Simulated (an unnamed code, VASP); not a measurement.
# MoSe2 in two plane-wave programs

One calculation is typed for both programs; each brings its own data sets. How far apart do they land? The cell is taken from a series of runs on this material, whose earlier steps may have relaxed, scaled, displaced or heated it; both programs get it as it stands.

Program: the unnamed code. Level of theory: plane waves, with VASP 6.6.1 beside it; LDA. Results are calculated unless marked as measured.

### 1. Set-up

The structure is hexagonal, space group P6_3/mmc (No. 194). The conventional cell has a = 3.248 Å, b = 3.248 Å, c = 12.738 Å, α = 90.00°, β = 90.00°, γ = 120.00°. Nearest to Mo lie 6 Se at 2.50 Å. Se has 3 Mo at 2.50 Å nearest. Farther neighbours and most contacts between anions are not listed.

Structure file:

```
Mo Se
1.0
     3.24827    0.00000    0.00000
    -1.62414    2.81309    0.00000
     0.00000    0.00000   12.73826
Mo Se
2 4
Direct
  0.33333 0.66667 0.25000
  0.66667 0.33333 0.75000
  0.33333 0.66667 0.61990
  0.66667 0.33333 0.11990
  0.33333 0.66667 0.88010
  0.66667 0.33333 0.38010
```

### 2. VASP: relaxation of cell and atoms, LDA

The relaxed volume is the usual yardstick between codes: in a stiff, nearly cubic crystal its relative difference is about their pressure difference at one cell divided by the bulk modulus.

Lines of VASP's logs that name or quote its potential files are left out.

INCAR reads:

```
SYSTEM = MoSe2
PREC = Accurate
ENCUT = 500
EDIFF = 1E-07
NELM = 120
ISMEAR = 0
SIGMA = 0.01
LREAL = .FALSE.
ALGO = Normal
GGA = CA
NBANDS = 32
LASPH = .TRUE.
LORBIT = 11
LWAVE = .FALSE.
LCHARG = .FALSE.
ISIF = 3
IBRION = 2
NSW = 80
EDIFFG = -0.005
GGA_COMPAT = .FALSE.
NELMIN = 4
EFERMI = MIDGAP
KPAR = 2
```

POSCAR reads:

```
MoSe2
1.0
    3.2482720000      0.0000000000      0.0000000000
   -1.6241360000      2.8130860000      0.0000000000
    0.0000000000      0.0000000000     12.7382590000
Mo Se
2 4
Direct
    0.3333333926      0.6666667852      0.2500000196
    0.6666666074      0.3333332148      0.7500000589
    0.3333333926      0.6666667852      0.6198993128
    0.6666666074      0.3333332148      0.1198993520
    0.3333333926      0.6666667852      0.8801007265
    0.6666666074      0.3333332148      0.3801006872
```

KPOINTS reads:

```
Automatic mesh
0
Gamma
9 9 2
0 0 0
```

PAW data sets: Mo_sv and Se (LDA family, release 64).

Launch:

```console
$ mpirun -np 2 vasp_std
```

Numbers of over 12 decimals in the logs are rounded to 6 here.

Log:

```text
[banner, memory and clock lines left out]
running    2 mpi-ranks, on    1 nodes
 distrk:  each k-point on    1 cores,    2 groups
 distr:  one band on    1 cores,    1 groups

 POSCAR found type information on POSCAR MoSe
 POSCAR found :  2 types and       6 ions
 LDA part: xc-table for (Slater(with rela. corr.)+CA(PZ))
 , standard interpolation
 POSCAR, INCAR and KPOINTS ok, starting setup
 FFT: planning ... GRIDC
 FFT: planning ... GRID_SOFT
 FFT: planning ... GRID
 WAVECAR not read
 entering main loop
       N       E                     dE             d eps       ncg     rms          rms(c)
DAV:   1     0.453967228835E+03    0.45397E+03   -0.28199E+04  1720   0.148E+03
DAV:   2    -0.190538583255E+02   -0.47302E+03   -0.46212E+03  1824   0.388E+02
DAV:   3    -0.466892882531E+02   -0.27635E+02   -0.27086E+02  1968   0.783E+01
DAV:   4    -0.472645957684E+02   -0.57531E+00   -0.57375E+00  1808   0.110E+01
DAV:   5    -0.472762513062E+02   -0.11656E-01   -0.11650E-01  2000   0.136E+00    0.276E+01
DAV:   6    -0.459318270102E+02    0.13444E+01   -0.12413E+01  1744   0.205E+01    0.747E+00
DAV:   7    -0.456049350641E+02    0.32689E+00   -0.76484E+00  1712   0.142E+01    0.722E+00
DAV:   8    -0.452707026411E+02    0.33423E+00   -0.12195E+00  1832   0.633E+00    0.172E+00
DAV:   9    -0.452724982560E+02   -0.17956E-02   -0.10991E-01  1936   0.158E+00    0.837E-01
DAV:  10    -0.452678694070E+02    0.46288E-02   -0.23401E-02  1904   0.951E-01    0.963E-02
DAV:  11    -0.452679374119E+02   -0.68005E-04   -0.88069E-04  1912   0.161E-01    0.402E-02
DAV:  12    -0.452679282618E+02    0.91501E-05   -0.57283E-05  1912   0.403E-02    0.229E-02
DAV:  13    -0.452679266942E+02    0.15676E-05   -0.38091E-05  1944   0.335E-02    0.147E-02
DAV:  14    -0.452679260515E+02    0.64266E-06   -0.48007E-06  1872   0.135E-02    0.117E-03
DAV:  15    -0.452679261005E+02   -0.48987E-07   -0.25586E-07  1624   0.213E-03
   1 F= -.45267926E+02 E0= -.45267926E+02  d E =-.452679E+02
 curvature:   0.00 expect dE= 0.000E+00 dE for cont linesearch  0.000E+00
 trial: gam= 0.00000 g(F)=  0.119E-02 g(S)=  0.456E-02 ort = 0.000E+00 (trialstep = 0.100E+01)
 search vector abs. value=  0.574E-02
 bond charge predicted
       N       E                     dE             d eps       ncg     rms          rms(c)
DAV:   1    -0.453260633916E+02   -0.58137E-01   -0.14244E+00  1576   0.947E+00    0.268E+00
DAV:   2    -0.452874248214E+02    0.38639E-01   -0.48597E-01  1736   0.444E+00    0.883E-01
DAV:   3    -0.452674971881E+02    0.19928E-01   -0.13835E-01  1664   0.176E+00    0.464E-01
DAV:   4    -0.452648103675E+02    0.26868E-02   -0.14343E-02  1696   0.748E-01    0.105E-01
DAV:   5    -0.452648286568E+02   -0.18289E-04   -0.17144E-03  1944   0.224E-01    0.136E-01
DAV:   6    -0.452648080109E+02    0.20646E-04   -0.45071E-04  1792   0.106E-01    0.301E-02
DAV:   7    -0.452648029261E+02    0.50848E-05   -0.61505E-05  1816   0.554E-02    0.149E-02
DAV:   8    -0.452648024717E+02    0.45443E-06   -0.32878E-06  1824   0.106E-02    0.248E-03
DAV:   9    -0.452648024508E+02    0.20851E-07   -0.35248E-07  1512   0.277E-03
   2 F= -.45264802E+02 E0= -.45264802E+02  d E =0.312365E-02
 trial-energy change:    0.003124  1 .order    0.003127   -0.005744    0.011998
 step:   0.3238(harm=  0.3238)  dis= 0.00122  next Energy=   -45.268856 (dE=-0.930E-03)
 bond charge predicted
       N       E                     dE             d eps       ncg     rms          rms(c)
DAV:   1    -0.452964035848E+02   -0.31601E-01   -0.64796E-01  1576   0.638E+00    0.188E+00
DAV:   2    -0.452778613987E+02    0.18542E-01   -0.19842E-01  1736   0.288E+00    0.571E-01
DAV:   3    -0.452701281855E+02    0.77332E-02   -0.57445E-02  1664   0.113E+00    0.302E-01
DAV:   4    -0.452688603588E+02    0.12678E-02   -0.66268E-03  1656   0.510E-01    0.816E-02
DAV:   5    -0.452688773044E+02   -0.16946E-04   -0.80036E-04  1952   0.156E-01    0.106E-01
DAV:   6    -0.452688596156E+02    0.17689E-04   -0.23286E-04  1720   0.741E-02    0.173E-02
DAV:   7    -0.452688583203E+02    0.12953E-05   -0.34728E-05  1888   0.399E-02    0.973E-03
DAV:   8    -0.452688578172E+02    0.50308E-06   -0.17910E-06  1872   0.802E-03    0.326E-03
DAV:   9    -0.452688578004E+02    0.16861E-07   -0.13857E-07  1064   0.218E-03
   3 F= -.45268858E+02 E0= -.45268858E+02  d E =-.931700E-03
 curvature:  -0.16 expect dE=-0.162E-05 dE for cont linesearch -0.896E-09
 trial: gam= 0.00272 g(F)=  0.188E-06 g(S)=  0.980E-05 ort =-0.564E-05 (trialstep = 0.865E+00)
 search vector abs. value=  0.100E-04
 reached required accuracy - stopping structural energy minimisation
```

Parts of OUTCAR (step 2):

```text
ion  position               nearest neighbor table
   1  0.333  0.667  0.250-   6 2.50   4 2.50   6 2.50   6 2.50   4 2.50   4 2.50
   2  0.667  0.333  0.750-   5 2.50   3 2.50   5 2.50   5 2.50   3 2.50   3 2.50
   3  0.333  0.667  0.620-   2 2.50   2 2.50   2 2.50
   4  0.667  0.333  0.120-   1 2.50   1 2.50   1 2.50
   5  0.333  0.667  0.880-   2 2.50   2 2.50   2 2.50
   6  0.667  0.333  0.380-   1 2.50   1 2.50   1 2.50

  LATTYP: Found a hexagonal cell.
 ALAT       =     3.2482720000
 C/A-ratio  =     3.9215493653

 Subroutine GETGRP returns: Found 24 space group operations
 (whereof 12 operations were pure point group operations)

The static configuration has the point symmetry D_3d.
 The point group associated with its full space group is D_6h.

 Found     24 irreducible k-points:

   k-points           NKPTS =     24   k-points in BZ     NKDIM =     24   number of bands    NBANDS=     32

   dimension x,y,z NGX =    24 NGY =   24 NGZ =   96
   dimension x,y,z NGXF=    48 NGYF=   48 NGZF=  192

   ENCUT  =  500.0 eV  36.75 Ry    6.06 a.u.   5.92  5.92 23.22*2*pi/ulx,y,z

   NELECT =      52.0000    total number of electrons

 k-points in reciprocal lattice and weights: Automatic mesh
   0.00000000  0.00000000  0.00000000       0.006
   0.11111111  0.00000000  0.00000000       0.037
   0.22222222  0.00000000  0.00000000       0.037
   0.33333333  0.00000000  0.00000000       0.037
   0.44444444  0.00000000  0.00000000       0.037
   0.11111111  0.11111111  0.00000000       0.037
   0.22222222  0.11111111  0.00000000       0.074
   0.33333333  0.11111111  0.00000000       0.074
   0.44444444  0.11111111  0.00000000       0.037
[...]
0.33333333  0.22222222  0.50000000       0.074
   0.33333333  0.33333333  0.50000000       0.012

 average (electrostatic) potential at core
       1 -75.0140       2 -75.0139       3 -57.6953       4 -57.6954       5 -57.6954
       6 -57.6953

 E-fermi :   7.2918

 k-point     1 :       0.0000    0.0000    0.0000
  band No.  band energies     occupation
    ...
     22       5.3561      2.00000
     23       5.3562      2.00000
     24       5.6085      2.00000
     25       6.1337      2.00000
     26       6.8744      2.00000
     27       9.4216      0.00000
     28       9.4216      0.00000
     29       9.5005      0.00000
     30       9.5005      0.00000
     31       9.6027      0.00000
    ...

 k-point     2 :       0.1111    0.0000    0.0000
  band No.  band energies     occupation
    ...
     22       5.0808      2.00000
     23       5.3265      2.00000
     24       5.6564      2.00000
     25       6.3126      2.00000
     26       6.5677      2.00000
     27       9.0079      0.00000
     28       9.0474      0.00000
     29       9.1437      0.00000
     30       9.2546      0.00000
     31       9.3114      0.00000
    ...

 k-point     3 :       0.2222    0.0000    0.0000
  band No.  band energies     occupation
    ...
     22       4.9209      2.00000
     23       4.9788      2.00000
     24       5.5822      2.00000
     25       5.7537      2.00000
     26       5.7859      2.00000
     27       8.0830      0.00000
     28       8.7821      0.00000
     29       8.8064      0.00000
     30       8.9447      0.00000
     31       9.0901      0.00000
    ...

  Total        0.0180168      0.0180168     -0.0238561      0.0000000     -0.0000000      0.0000000
  in kB        0.2471648      0.2471648     -0.3272718      0.0000000     -0.0000000      0.0000000
  external PRESSURE =       0.0556859 kB  Pullay stress =       0.0000000 kB

  energy-cutoff  :      500.00
  volume of cell :      116.79
      direct lattice vectors                 reciprocal lattice vectors
     3.251490670  0.000000000  0.000000000     0.307551244  0.177564798 -0.000000000
    -1.625745335  2.815873450 -0.000000000     0.000000000  0.355129596 -0.000000000
     0.000000000  0.000000000 12.755716235    -0.000000000  0.000000000  0.078396225

 POSITION                                       TOTAL-FORCE (eV/Angst)
 -----------------------------------------------------------------------------------
     -0.00000      1.87725      3.18893        -0.000000      0.000000      0.000000
      1.62575      0.93862      9.56679         0.000000     -0.000000      0.000000
     -0.00000      1.87725      7.90602        -0.000000      0.000000      0.000988
      1.62575      0.93862      1.52817         0.000000      0.000000      0.000988
     -0.00000      1.87725     11.22755         0.000000      0.000000     -0.000988
      1.62575      0.93862      4.84969         0.000000     -0.000000     -0.000988
 -----------------------------------------------------------------------------------
    total drift:                                0.000000     -0.000713      0.000060

  FREE ENERGIE OF THE ION-ELECTRON SYSTEM (eV)
  ---------------------------------------------------
  free  energy   TOTEN  =       -45.2688578004 eV

  energy  without entropy=      -45.2688578004  energy(sigma->0) =      -45.26885780

 reached required accuracy - stopping structural energy minimisation

 total charge
# of ion       s       p       d       tot
------------------------------------------
    1        2.284   6.197   4.011  12.492
    2        2.284   6.197   4.011  12.492
    3        1.483   2.339   0.069   3.892
    4        1.483   2.339   0.069   3.892
    5        1.483   2.339   0.069   3.892
    6        1.483   2.339   0.069   3.892
--------------------------------------------------
tot         10.501  21.751   8.300  40.553

[... 3 further parts left out ...]
```

CONTCAR:

```
MoSe2
   1.00000000000000
     3.2514906699320996    0.0000000000000000    0.0000000000000000
    -1.6257453349660498    2.8158734497183153   -0.0000000000000000
     0.0000000000000000    0.0000000000000000   12.7557162353917146
  Mo              Se
     2     4
Direct
     0.3333333925999966    0.6666667852000003    0.2500000196000016
     0.6666666074000034    0.3333332147999997    0.7500000588999995
     0.3333333925999966    0.6666667852000003    0.6198023771040685
     0.6666666074000034    0.3333332147999997    0.1198024163040646
     0.3333333925999966    0.6666667852000003    0.8801976621959294
     0.6666666074000034    0.3333332147999997    0.3801976228959315
```

This run has no spin polarisation, so a moment on Mo, if there is one, isn't seen.

[end of part 1 of 2]

[Lines on the potential files, build, host, timing and source positions are cut from VASP's logs without a mark.]

[Logs are printed without paths, hosts, clocks, repeated set-up lines and the standing remarks that a program may print on its own settings, such as how far it seeks lower states.]

[Hosts, paths, dates, database ids (printed as entryN), source tags and the programs' standing remarks are cut or masked in the printed files.]

[VASP runs that did not converge can be left out without a line of their own.]
